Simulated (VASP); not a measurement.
# NbC (Niobocarbide) (Fm-3m) in VASP: single point with PBE

Aim: the single point of NbC (Niobocarbide) with PBE.

Program: VASP 6.6.1. These are calculated values, not measurements. Logs are shortened: lines on timing, memory, paths and dates and some standing lists are left out, and cuts for length are marked.

### 1 The cell of the first run

The structure is cubic, space group Fm-3m (No. 225). The conventional cell has a = 4.469 Å, b = 4.469 Å, c = 4.469 Å, α = 90.00°, β = 90.00°, γ = 90.00°. Within 3.0 Å of Nb (site symmetry m-3m) lie 6 C at 2.23 Å. C (site symmetry m-3m) has 6 Nb at 2.23 Å within 3.0 Å.

### 2 Single point, PBE, non-collinear spin, zero start, spin-orbit coupling

Contents of INCAR:

```
PREC = Accurate ; ENCUT = 520
EDIFF = 1E-7 ; ISMEAR = -1
SIGMA = 0.05 ; LREAL = False
LASPH = True ; NELM = 150
ALGO = Normal ; ISIF = 2
LWAVE = False ; LCHARG = False
MAGMOM = 0 0 0 0 0 0 ; LORBIT = 11
LSORBIT = True ; GGA_COMPAT = False
LORBMOM = True ; LMAXMIX = 4
GGA = PE ; NBANDS = 29
```

Contents of KPOINTS:

```
regular mesh
0
Gamma
  11 11 11
```

Contents of POSCAR:

```
NbC
1.0
    0.0000000000      2.2345500000      2.2345500000
    2.2345500000      0.0000000000      2.2345500000
    2.2345500000      2.2345500000      0.0000000000
Nb C
1 1
Direct
    0.0000000000      0.0000000000      0.0000000000
    0.5000000000      0.5000000000      0.5000000000
```

Potentials or basis: VASP PAW PBE potentials, release 64 (Nb_sv, C).

Command:

```console
cat potpaw_PBE.64/Nb_sv/POTCAR potpaw_PBE.64/C/POTCAR > POTCAR
mpirun -np 1 vasp_ncl > vasp.out
```

OUTCAR:

```text
PREC = Accurate
   ENCUT = 520
   EDIFF = 1E-7
   ISMEAR = -1
   LREAL = False
   LASPH = True
   NELM = 150
   ISIF = 2
   LORBIT = 11
   LSORBIT = True
   GGA = PE

 ion  position               nearest neighbor table
   1  0.000  0.000  0.000-   2 2.23   2 2.23   2 2.23   2 2.23   2 2.23   2 2.23
   2  0.500  0.500  0.500-   1 2.23   1 2.23   1 2.23   1 2.23   1 2.23   1 2.23

  LATTYP: Found a face centered cubic cell.
 ALAT       =     4.4691000000

  Lattice vectors:

 A1 = (   0.0000000000,   2.2345500000,   2.2345500000)
 A2 = (   2.2345500000,   0.0000000000,   2.2345500000)
 A3 = (   2.2345500000,   2.2345500000,   0.0000000000)

Analysis of symmetry for initial positions (statically):
=====================================================================
 Subroutine PRICEL returns:
 Original cell was already a primitive cell.

 Routine SETGRP: Setting up the symmetry group for a
 face centered cubic supercell.

 Subroutine GETGRP returns: Found 48 space group operations
 (whereof 48 operations were pure point group operations)
 out of a pool of 48 trial point group operations.

The static configuration has the point symmetry O_h .

Analysis of symmetry for dynamics (positions and initial velocities):
=====================================================================
 Subroutine PRICEL returns:
 Original cell was already a primitive cell.

 Routine SETGRP: Setting up the symmetry group for a
 face centered cubic supercell.

 Subroutine GETGRP returns: Found 48 space group operations
 (whereof 48 operations were pure point group operations)
 out of a pool of 48 trial point group operations.

The dynamic configuration has the point symmetry O_h .

Analysis of structural, dynamic, and magnetic symmetry:
=====================================================================
 Subroutine PRICEL returns:
 Original cell was already a primitive cell.

 Routine SETGRP: Setting up the symmetry group for a
 face centered cubic supercell.

 Subroutine GETGRP returns: Found 48 space group operations
 (whereof 48 operations were pure point group operations)
 out of a pool of 48 trial point group operations.

The overall configuration has the point symmetry O_h .

 Subroutine INISYM returns: Found 48 space group operations
 (whereof 48 operations are pure point group operations),
 and found     1 'primitive' translations

----------------------------------------------------------------------------------------

                                     Primitive cell

  volume of cell :      22.3152

  direct lattice vectors                    reciprocal lattice vectors
     0.000000000  2.234550000  2.234550000    -0.223758699  0.223758699  0.223758699
     2.234550000  0.000000000  2.234550000     0.223758699 -0.223758699  0.223758699
     2.234550000  2.234550000  0.000000000     0.223758699  0.223758699 -0.223758699

  length of vectors
     3.160130916  3.160130916  3.160130916     0.387561435  0.387561435  0.387561435

  position of ions in fractional coordinates (direct lattice)
     0.000000000  0.000000000  0.000000000
     0.500000000  0.500000000  0.500000000

  ion indices of the primitive-cell ions
   primitive index   ion index
                 1           1
                 2           2

----------------------------------------------------------------------------------------

 KPOINTS: regular mesh

Automatic generation of k-mesh.
 Grid dimensions read from file:
 generate k-points for:   11   11   11

 Generating k-lattice:

  Cartesian coordinates                     Fractional coordinates (reciprocal lattice)
    -0.020341700  0.020341700  0.020341700     0.090909091  0.000000000  0.000000000
     0.020341700 -0.020341700  0.020341700     0.000000000  0.090909091  0.000000000
[... 88 lines left out ...]
   LRPA    =     F    only Hartree local field effects (RPA)
  energy-cutoff  :      520.00
  volume of cell :       22.32
 maximum number of plane-waves:      1224
   NGX = 11   NGY = 11   NGZ = 11

 number of electron      17.0000000 magnetization       0.0000000      0.0000000      0.0000000

 number of electron      16.9999999 magnetization       0.0000000      0.0000000     -0.0000000

 number of electron      16.9999999 magnetization      -0.0000000     -0.0000000      0.0000000

 Free energy of the ion-electron system (eV)
  ---------------------------------------------------
  ext. energy  EPLUGINS =         0.00000000
  ---------------------------------------------------
  free energy    TOTEN  =       -20.62787498 eV

  energy without entropy =      -20.62261296  energy(sigma->0) =      -20.62524397

 E-fermi :  12.6805     XC(G=0): -13.0891

 val. band max:       12.5867926249   @ k =  -0.0909   0.0909   0.0000
 cond. band min:      12.6990450721   @ k =  -0.1818   0.2727   0.0909
 fundamental gap:      0.1122524472
 Fermi energy:        12.6804714876

 k-point     1 :       0.0000    0.0000    0.0000
  band No.  band energies     occupation
      1     -43.1778      1.00000
      2     -43.1778      1.00000
      3     -20.2938      1.00000
      4     -20.2938      1.00000
      5     -18.1973      1.00000
      6     -18.1973      1.00000
[... 757 lines left out ...]
     28      22.0162      0.00000
     29      25.4064      0.00000

 [... further k-points ...]
[... 5 lines left out ...]
  --------------------------------------------------------------------------------------
  -------------------------------------------------------------------------------------
  Total        0.3931572      0.3931572      0.3931572      0.0000000     -0.0000000      0.0000000
  in kB       28.2277737     28.2277737     28.2277737      0.0000000     -0.0000000      0.0000000
  external PRESSURE =      28.2277737 kB  Pullay stress =       0.0000000 kB

 VOLUME and BASIS-vectors are now :
 -----------------------------------------------------------------------------
  energy-cutoff  :      520.00
  volume of cell :       22.32
      direct lattice vectors                 reciprocal lattice vectors
     0.000000000  2.234550000  2.234550000    -0.223758699  0.223758699  0.223758699
     2.234550000  0.000000000  2.234550000     0.223758699 -0.223758699  0.223758699
     2.234550000  2.234550000  0.000000000     0.223758699  0.223758699 -0.223758699

 POSITION                                       TOTAL-FORCE (eV/Angst)
 -----------------------------------------------------------------------------------
      0.00000      0.00000      0.00000         0.000000      0.000000      0.000000
      2.23455      2.23455      2.23455        -0.000000     -0.000000      0.000000
 -----------------------------------------------------------------------------------
    total drift:                                0.000000     -0.000000     -0.000000

  FREE ENERGIE OF THE ION-ELECTRON SYSTEM (eV)
  ---------------------------------------------------
  free  energy   TOTEN  =       -20.6278749844 eV

  energy  without entropy=      -20.6226129595  energy(sigma->0) =      -20.62524397

 orbital moment (x)

 # of ion     p       d       tot
 ----------------------------------------
  1         0.000   0.000   0.000
  2         0.000   0.000   0.000
 ----------------------------------------
            0.000   0.000   0.000

 orbital moment (y)

 # of ion     p       d       tot
 ----------------------------------------
  1         0.000  -0.000  -0.000
  2         0.000   0.000   0.000
 ----------------------------------------
            0.000  -0.000  -0.000

 orbital moment (z)

 # of ion     p       d       tot
 ----------------------------------------
  1         0.000   0.000   0.000
  2         0.000   0.000   0.000
 ----------------------------------------
            0.000   0.000   0.000

 Spin-Orbit-Coupling matrix elements

 Ion:    1  E_soc:     -0.1645054
 l=   1
     0.0000000    -0.0258881    -0.0258881
    -0.0258881     0.0000000    -0.0258881
    -0.0258881    -0.0258881     0.0000000
 l=   2
     0.0000000    -0.0003295     0.0000000    -0.0003295    -0.0011999
    -0.0003295     0.0000000    -0.0008999    -0.0003295    -0.0003000
     0.0000000    -0.0008999     0.0000000    -0.0008999     0.0000000
    -0.0003295    -0.0003295    -0.0008999     0.0000000    -0.0003000
    -0.0011999    -0.0003000     0.0000000    -0.0003000     0.0000000
 l=   3
     0.0000000     0.0000000     0.0000000     0.0000000     0.0000000     0.0000000     0.0000000
     0.0000000     0.0000000     0.0000000     0.0000000     0.0000000     0.0000000     0.0000000
     0.0000000     0.0000000     0.0000000     0.0000000     0.0000000     0.0000000     0.0000000
     0.0000000     0.0000000     0.0000000     0.0000000     0.0000000     0.0000000     0.0000000
     0.0000000     0.0000000     0.0000000     0.0000000     0.0000000     0.0000000     0.0000000
     0.0000000     0.0000000     0.0000000     0.0000000     0.0000000     0.0000000     0.0000000
     0.0000000     0.0000000     0.0000000     0.0000000     0.0000000     0.0000000     0.0000000

 Ion:    2  E_soc:     -0.0000813
 l=   1
     0.0000000    -0.0000135    -0.0000135
    -0.0000135     0.0000000    -0.0000135
    -0.0000135    -0.0000135     0.0000000
 l=   2
     0.0000000     0.0000000     0.0000000     0.0000000     0.0000000
     0.0000000     0.0000000     0.0000000     0.0000000     0.0000000
     0.0000000     0.0000000     0.0000000     0.0000000     0.0000000
     0.0000000     0.0000000     0.0000000     0.0000000     0.0000000
     0.0000000     0.0000000     0.0000000     0.0000000     0.0000000
 l=   3
     0.0000000     0.0000000     0.0000000     0.0000000     0.0000000     0.0000000     0.0000000
     0.0000000     0.0000000     0.0000000     0.0000000     0.0000000     0.0000000     0.0000000
     0.0000000     0.0000000     0.0000000     0.0000000     0.0000000     0.0000000     0.0000000
     0.0000000     0.0000000     0.0000000     0.0000000     0.0000000     0.0000000     0.0000000
     0.0000000     0.0000000     0.0000000     0.0000000     0.0000000     0.0000000     0.0000000
     0.0000000     0.0000000     0.0000000     0.0000000     0.0000000     0.0000000     0.0000000
     0.0000000     0.0000000     0.0000000     0.0000000     0.0000000     0.0000000     0.0000000

 total charge

# of ion       s       p       d       tot
------------------------------------------
    1        2.167   6.084   2.391  10.642
    2        0.881   1.536   0.000   2.417
--------------------------------------------------
tot          3.048   7.620   2.391  13.059

 magnetization (x)

# of ion       s       p       d       tot
------------------------------------------
    1       -0.000   0.000  -0.000  -0.000
    2        0.000   0.000   0.000   0.000
--------------------------------------------------
tot         -0.000   0.000  -0.000  -0.000

 magnetization (y)

# of ion       s       p       d       tot
------------------------------------------
    1        0.000   0.000  -0.000   0.000
    2        0.000   0.000   0.000   0.000
--------------------------------------------------
tot          0.000   0.000  -0.000   0.000

 magnetization (z)

# of ion       s       p       d       tot
------------------------------------------
    1        0.000   0.000   0.000   0.000
    2        0.000  -0.000   0.000  -0.000
--------------------------------------------------
tot          0.000  -0.000   0.000   0.000
```

It took 70 s on 1 thread of Intel Xeon Platinum 8259CL at 2.50GHz (Skylake/Cascade Lake), shared host; peak memory 0.22 GiB.

What came out:

| Property | Result |
| --- | --- |
| Free energy | -20.6279 eV |
| Pressure | 2.8 GPa |
| Net moment | 0.00 μB per cell |
| Valence electrons inside the program's atomic spheres | Nb 10.64; C 2.42 |

Moments on the atoms (μB; x, y, z):
```
Nb  0.00 0.00 0.00
C   0.00 0.00 0.00
```
